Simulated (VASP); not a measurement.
# Mo3Pt (Pm-3m) in VASP: single point with r2SCAN

Aim: the single point of Mo3Pt with r2SCAN.

All numbers are computed with VASP 6.6.1; they aren't measurements. Logs are shortened: lines on timing, memory, paths and dates and some standing lists are left out, and cuts for length are marked.

## (1) The cell of the first run

The structure is cubic, space group Pm-3m (No. 221). The conventional cell has a = 3.946 Å, b = 3.946 Å, c = 3.946 Å, α = 90.00°, β = 90.00°, γ = 90.00°. Within 3.7 Å of Mo (site symmetry 4/mmm) lie 8 Mo at 2.79 Å and 4 Pt at 2.79 Å. Within 3.7 Å of Pt (site symmetry m-3m) lie 12 Mo at 2.79 Å.

## (2) Single point, r2SCAN

POSCAR reads:

```
Mo3Pt
1.0
    3.9458074385      0.0000000000      0.0000000000
    0.0000000000      3.9458074385      0.0000000000
    0.0000000000      0.0000000000      3.9458074385
Mo Pt
3 1
Direct
    0.0000000000      0.5000000000      0.5000000000
    0.5000000000      0.0000000000      0.5000000000
    0.5000000000      0.5000000000      0.0000000000
    0.0000000000      0.0000000000      0.0000000000
```

INCAR.step1 reads:

```
SYSTEM = Mo3Pt
PREC     = Accurate       ! precision mode
ENCUT    = 630            ! plane-wave cutoff, eV
ISMEAR   = -1             ! smearing method
SIGMA    = 0.05           ! smearing width, eV
LREAL    = .FALSE.        ! projectors in reciprocal space
LASPH    = .TRUE.         ! aspherical terms in the spheres
NELM     = 120            ! most SCF steps
NBANDS   = 38             ! bands
GGA      = PE             ! functional
ALGO     = Normal         ! electronic algorithm
EDIFF    = 1E-5           ! SCF threshold, eV
LWAVE    = .TRUE.         ! write WAVECAR
LCHARG   = .FALSE.        ! write CHGCAR
GGA_COMPAT= .FALSE.
```

INCAR.step2 reads:

```
SYSTEM = Mo3Pt
PREC     = Accurate       ! precision mode
ENCUT    = 630            ! plane-wave cutoff, eV
EDIFF    = 1E-6           ! SCF threshold, eV
ISMEAR   = -1             ! smearing method
SIGMA    = 0.05           ! smearing width, eV
LREAL    = .FALSE.        ! projectors in reciprocal space
LASPH    = .TRUE.         ! aspherical terms in the spheres
NELM     = 120            ! most SCF steps
ALGO     = Normal         ! electronic algorithm
ISIF     = 2              ! what is computed and relaxed
LWAVE    = .FALSE.        ! write WAVECAR
LCHARG   = .FALSE.        ! write CHGCAR
METAGGA  = R2SCAN         ! meta-GGA
LMIXTAU  = .TRUE.       
NBANDS   = 38             ! bands
ISTART   = 1            
GGA_COMPAT= .FALSE.
```

KPOINTS reads:

```
regular mesh
0
G
  5 5 5
  0 0 0
```

Potentials or basis: VASP PAW PBE potentials, release 64 (Mo_sv, Pt_sv_GW).

The run is started by

```sh
> cat potpaw_PBE.64/Mo_sv/POTCAR potpaw_PBE.64/Pt_sv_GW/POTCAR > POTCAR
> cp INCAR.step1 INCAR
> mpirun -np 1 vasp_std > vasp.out
> cp INCAR.step2 INCAR
> mpirun -np 1 vasp_std > vasp.out
```

OUTCAR:

```text
SYSTEM = Mo3Pt
   PREC = Accurate
   ENCUT = 630
   EDIFF = 1E-6
   ISMEAR = -1
   LREAL = .FALSE.
   LASPH = .TRUE.
   NELM = 120
   ISIF = 2
   METAGGA = R2SCAN
   ISTART = 1

 ion  position               nearest neighbor table
   1  0.000  0.500  0.500-   2 2.79   3 2.79   4 2.79   3 2.79   4 2.79   2 2.79   4 2.79   4 2.79
                             2 2.79   3 2.79   3 2.79   2 2.79
   2  0.500  0.000  0.500-   1 2.79   3 2.79   4 2.79   3 2.79   4 2.79   1 2.79   3 2.79   3 2.79
                             1 2.79   4 2.79   4 2.79   1 2.79
   3  0.500  0.500  0.000-   1 2.79   2 2.79   4 2.79   1 2.79   2 2.79   2 2.79   4 2.79   2 2.79
                             1 2.79   4 2.79   1 2.79   4 2.79
   4  0.000  0.000  0.000-   1 2.79   2 2.79   3 2.79   1 2.79   2 2.79   1 2.79   3 2.79   1 2.79
                             2 2.79   3 2.79   2 2.79   3 2.79

  LATTYP: Found a simple cubic cell.
 ALAT       =     3.9458074385

  Lattice vectors:

 A1 = (   3.9458074385,   0.0000000000,   0.0000000000)
 A2 = (   0.0000000000,   3.9458074385,   0.0000000000)
 A3 = (   0.0000000000,   0.0000000000,   3.9458074385)

Analysis of symmetry for initial positions (statically):
=====================================================================
 Subroutine PRICEL returns:
 Original cell was already a primitive cell.

 Routine SETGRP: Setting up the symmetry group for a
 simple cubic supercell.

 Subroutine GETGRP returns: Found 48 space group operations
 (whereof 48 operations were pure point group operations)
 out of a pool of 48 trial point group operations.

The static configuration has the point symmetry O_h .

Analysis of symmetry for dynamics (positions and initial velocities):
=====================================================================
 Subroutine PRICEL returns:
 Original cell was already a primitive cell.

 Routine SETGRP: Setting up the symmetry group for a
 simple cubic supercell.

 Subroutine GETGRP returns: Found 48 space group operations
 (whereof 48 operations were pure point group operations)
 out of a pool of 48 trial point group operations.

The dynamic configuration has the point symmetry O_h .

 Subroutine INISYM returns: Found 48 space group operations
 (whereof 48 operations are pure point group operations),
 and found     1 'primitive' translations

----------------------------------------------------------------------------------------

[... 79 lines left out ...]
   ENCUT  =  630.0 eV  46.30 Ry    6.80 a.u.   8.08  8.08  8.08*2*pi/ulx,y,z
   NELM   =    120;   NELMIN=  2; NELMDL=  0     # of ELM steps
   EDIFF  = 0.1E-05   stopping-criterion for ELM
   LREAL  =      F    real-space projection
   EDIFFG = 0.1E-04   stopping-criterion for IOM
   NSW    =      0    number of steps for IOM
   IBRION =     -1    ionic relax: 0-MD 1-quasi-New 2-CG
   NFREE  =      0    steps in history (QN), initial steepest desc. (CG)
   ISIF   =      2    stress and relaxation
   ISYM   =      2    0-nonsym 1-usesym 2-fastsym
   POTIM  = 0.5000    time-step for ionic-motion
   TEBEG  =    0.0;   TEEND  =   0.0 temperature during run
   PSTRESS=    0.0 pullay stress
   NELECT =      60.0000    total number of electrons
   NUPDOWN=      -1.0000    fix difference up-down
   EMIN   =  10.00;   EMAX   =-10.00  energy-range for DOS
   EFERMI =   0.00;   METHOD = LEGACY
   ISMEAR =    -1;   SIGMA  =   0.05  broadening in eV -4-tet -1-fermi 0-gaus
   EFERMI_NEDOS =   21; number of points for ismear=-14 and -15
   IALGO  =     38    algorithm
   IMIX   =      4    mixing-type and parameters
     AMIX     =   0.40;   BMIX     =  1.00
     AMIX_MAG =   1.60;   BMIX_MAG =  1.00
  volume/ion in A,a.u.               =      15.36       103.64
  Fermi-wavevector in a.u.,A,eV,Ry     =   1.624262  3.069410 35.895249  2.638226
  Thomas-Fermi vector in A             =   2.717577
   LORBIT       =      0    0 simple, 1 ext, 2 COOP (PROOUT), +10 PAW based schemes
   METAGGA = R2SCAN    functional components
   LHFCALC =     F    Hartree Fock is set to
   AEXX    =    0.0000 exact exchange contribution
   IVDW    =     0    specifies the selected vdW correction
   LEPSILON=     F    determine dielectric tensor
   LRPA    =     F    only Hartree local field effects (RPA)
 non-spin polarized calculation
  energy-cutoff  :      630.00
  volume of cell :       61.43
 maximum number of plane-waves:      2230
   NGX = 17   NGY = 17   NGZ = 17

 number of electron      59.9999997 magnetization

 Free energy of the ion-electron system (eV)
  ---------------------------------------------------
  ext. energy  EPLUGINS =         0.00000000
  ---------------------------------------------------
  free energy    TOTEN  =      -129.97688616 eV

  energy without entropy =     -129.95415135  energy(sigma->0) =     -129.96551875

 E-fermi :  11.9083     XC(G=0): -14.8626

 val. band max:       11.8672678390   @ k =   0.4000   0.4000   0.4000
 cond. band min:      12.0586461923   @ k =   0.4000   0.4000   0.2000
 fundamental gap:      0.1913783534
 Fermi energy:        11.9082845028

 k-point     1 :       0.0000    0.0000    0.0000
  band No.  band energies     occupation
      1     -89.0016      2.00000
      2     -50.8342      2.00000
      3     -50.5433      2.00000
      4     -50.5433      2.00000
      5     -42.5680      2.00000
      6     -42.5680      2.00000
[... 399 lines left out ...]
     37      16.1664      0.00000
     38      16.2424      0.00000

------------------------ aborting loop because EDIFF is reached ----------------------------------------

  FORCE on cell =-STRESS in cart. coord.  units (eV):
  Direction    XX          YY          ZZ          XY          YZ          ZX
  --------------------------------------------------------------------------------------
  -------------------------------------------------------------------------------------
  Total        0.2497697      0.2497697      0.2497697      0.0000000      0.0000000      0.0000000
  in kB        6.5139238      6.5139238      6.5139238      0.0000000      0.0000000      0.0000000
  external PRESSURE =       6.5139238 kB  Pullay stress =       0.0000000 kB

 VOLUME and BASIS-vectors are now :
 -----------------------------------------------------------------------------
  energy-cutoff  :      630.00
  volume of cell :       61.43
      direct lattice vectors                 reciprocal lattice vectors
     3.945807439  0.000000000  0.000000000     0.253433553  0.000000000  0.000000000
     0.000000000  3.945807439  0.000000000     0.000000000  0.253433553  0.000000000
     0.000000000  0.000000000  3.945807439     0.000000000  0.000000000  0.253433553

 POSITION                                       TOTAL-FORCE (eV/Angst)
 -----------------------------------------------------------------------------------
      0.00000      1.97290      1.97290         0.000000      0.000000      0.000000
      1.97290      0.00000      1.97290         0.000000      0.000000      0.000000
      1.97290      1.97290      0.00000         0.000000      0.000000      0.000000
      0.00000      0.00000      0.00000         0.000000      0.000000      0.000000
 -----------------------------------------------------------------------------------
    total drift:                                0.000000     -0.000000     -0.000000

  FREE ENERGIE OF THE ION-ELECTRON SYSTEM (eV)
  ---------------------------------------------------
  free  energy   TOTEN  =      -129.9768861563 eV

  energy  without entropy=     -129.9541513475  energy(sigma->0) =     -129.96551875
```

OSZICAR.step1:

```text
N       E                     dE             d eps       ncg     rms          rms(c)
DAV:   1     0.836215098569E+03    0.83622E+03   -0.42768E+04   760   0.196E+03
DAV:   2    -0.108792793212E+02   -0.84709E+03   -0.82573E+03   834   0.606E+02
DAV:   3    -0.436831871841E+02   -0.32804E+02   -0.30918E+02   972   0.115E+02
DAV:   4    -0.442372502649E+02   -0.55406E+00   -0.55185E+00   818   0.136E+01
DAV:   5    -0.442450297195E+02   -0.77795E-02   -0.77660E-02   900   0.160E+00    0.759E+01
DAV:   6    -0.424755273940E+02    0.17695E+01   -0.46517E+01   928   0.340E+01    0.539E+01
DAV:   7    -0.393661607333E+02    0.31094E+01   -0.16668E+01   870   0.257E+01    0.302E+01
DAV:   8    -0.393949907486E+02   -0.28830E-01   -0.12862E+00   808   0.566E+00    0.733E+00
DAV:   9    -0.392769744851E+02    0.11802E+00   -0.96162E-01   912   0.607E+00    0.318E+00
DAV:  10    -0.392535459043E+02    0.23429E-01   -0.10504E-01   796   0.201E+00    0.167E+00
DAV:  11    -0.392489979641E+02    0.45479E-02   -0.12902E-02   860   0.490E-01    0.677E-01
DAV:  12    -0.392476605342E+02    0.13374E-02   -0.27409E-03   932   0.270E-01    0.425E-01
DAV:  13    -0.392474352384E+02    0.22530E-03   -0.16737E-03   912   0.223E-01    0.397E-01
DAV:  14    -0.392473803510E+02    0.54887E-04   -0.28584E-04   730   0.119E-01    0.174E-01
DAV:  15    -0.392473774189E+02    0.29321E-05   -0.22015E-05   562   0.231E-02
   1 F= -.39247377E+02 E0= -.39232415E+02  d E =-.299257E-01
```

Run time: 64 s. Hardware: 1 thread of Intel Xeon Platinum 8488C (Sapphire Rapids), shared host; peak memory 0.2 GiB.

What came out:

```
Free energy            : -129.9769 eV
Pressure               : 0.7 GPa
Band gap on the k mesh : zero (bands 30 and 31 overlap by 3.54 eV)
```

Caveat: the PAW data sets were made with another functional, which shifts forces and pressure a little; spin-orbit coupling is left out, which moves the levels of the heavy elements.

The gap in the log of VASP goes by the Fermi energy; the results here count the filled bands.